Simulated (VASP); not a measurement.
Runs of VASP 6.6.1 on Sn7MoO16 (a cell with a defect). The cell holds a defect, 24 atoms: a = 9.475 Å, b = 6.700 Å, c = 7.941 Å, α = 65.05°, β = 53.37°, γ = 45.00°. 

```csv
task,level,spin,U,fixed moment (μB),cell,k mesh,mesh quality,moment (μB),largest force (eV/Å)
single point,PBEsol+U,"collinear, ferromagnetic start",Mo d U = 2 eV,2,as given,4 × 4 × 3,not flagged,2.00,0.07
single point,PBEsol+U,"collinear, zero start",Mo d U = 2 eV,0,as given,3 × 3 × 2,coarse,0.00,(a)
single point,PBEsol,"collinear, ferromagnetic start",-,2,as given,3 × 3 × 2,coarse,2.00,0.31
single point,PBEsol+U,"collinear, ferromagnetic start",Mo d U = 4 eV,2,as given,3 × 3 × 2,coarse,2.00,0.38
relaxation of the atoms,PBEsol+U,"collinear, ferromagnetic start",Mo d U = 2 eV,2,"atoms relaxed from: atoms moved at random, drawn with an rms of 0.05 Å",3 × 3 × 2,coarse,2.00,0.02
```

Alike in all rows: potentials or basis VASP PAW PBE potentials, release 64 (Mo_sv, Sn_d, O); cutoff (eV) 450; smearing gaussian 0.03 eV.

Task: Fill in the values left out.

Result: (a) 0.63.

Caveats: some runs use coarse meshes; the PAW data sets were made with another functional, which shifts forces and pressure a little; the total moment is fixed, so each spin has its own Fermi level.

Wall-clock times with 24 atoms in the input: PBEsol single point, 30 min; PBEsol+U single point (3 runs), 28 to 72 min each; PBEsol+U relaxation, 3.1 h. They ran on one MPI rank of Intel Xeon Platinum 8488C (Sapphire Rapids). Launch command: `mpirun -np 1 vasp_std > vasp.out`. The times give a sense of scale, and aren't a controlled comparison. The hosts were shared with other jobs.
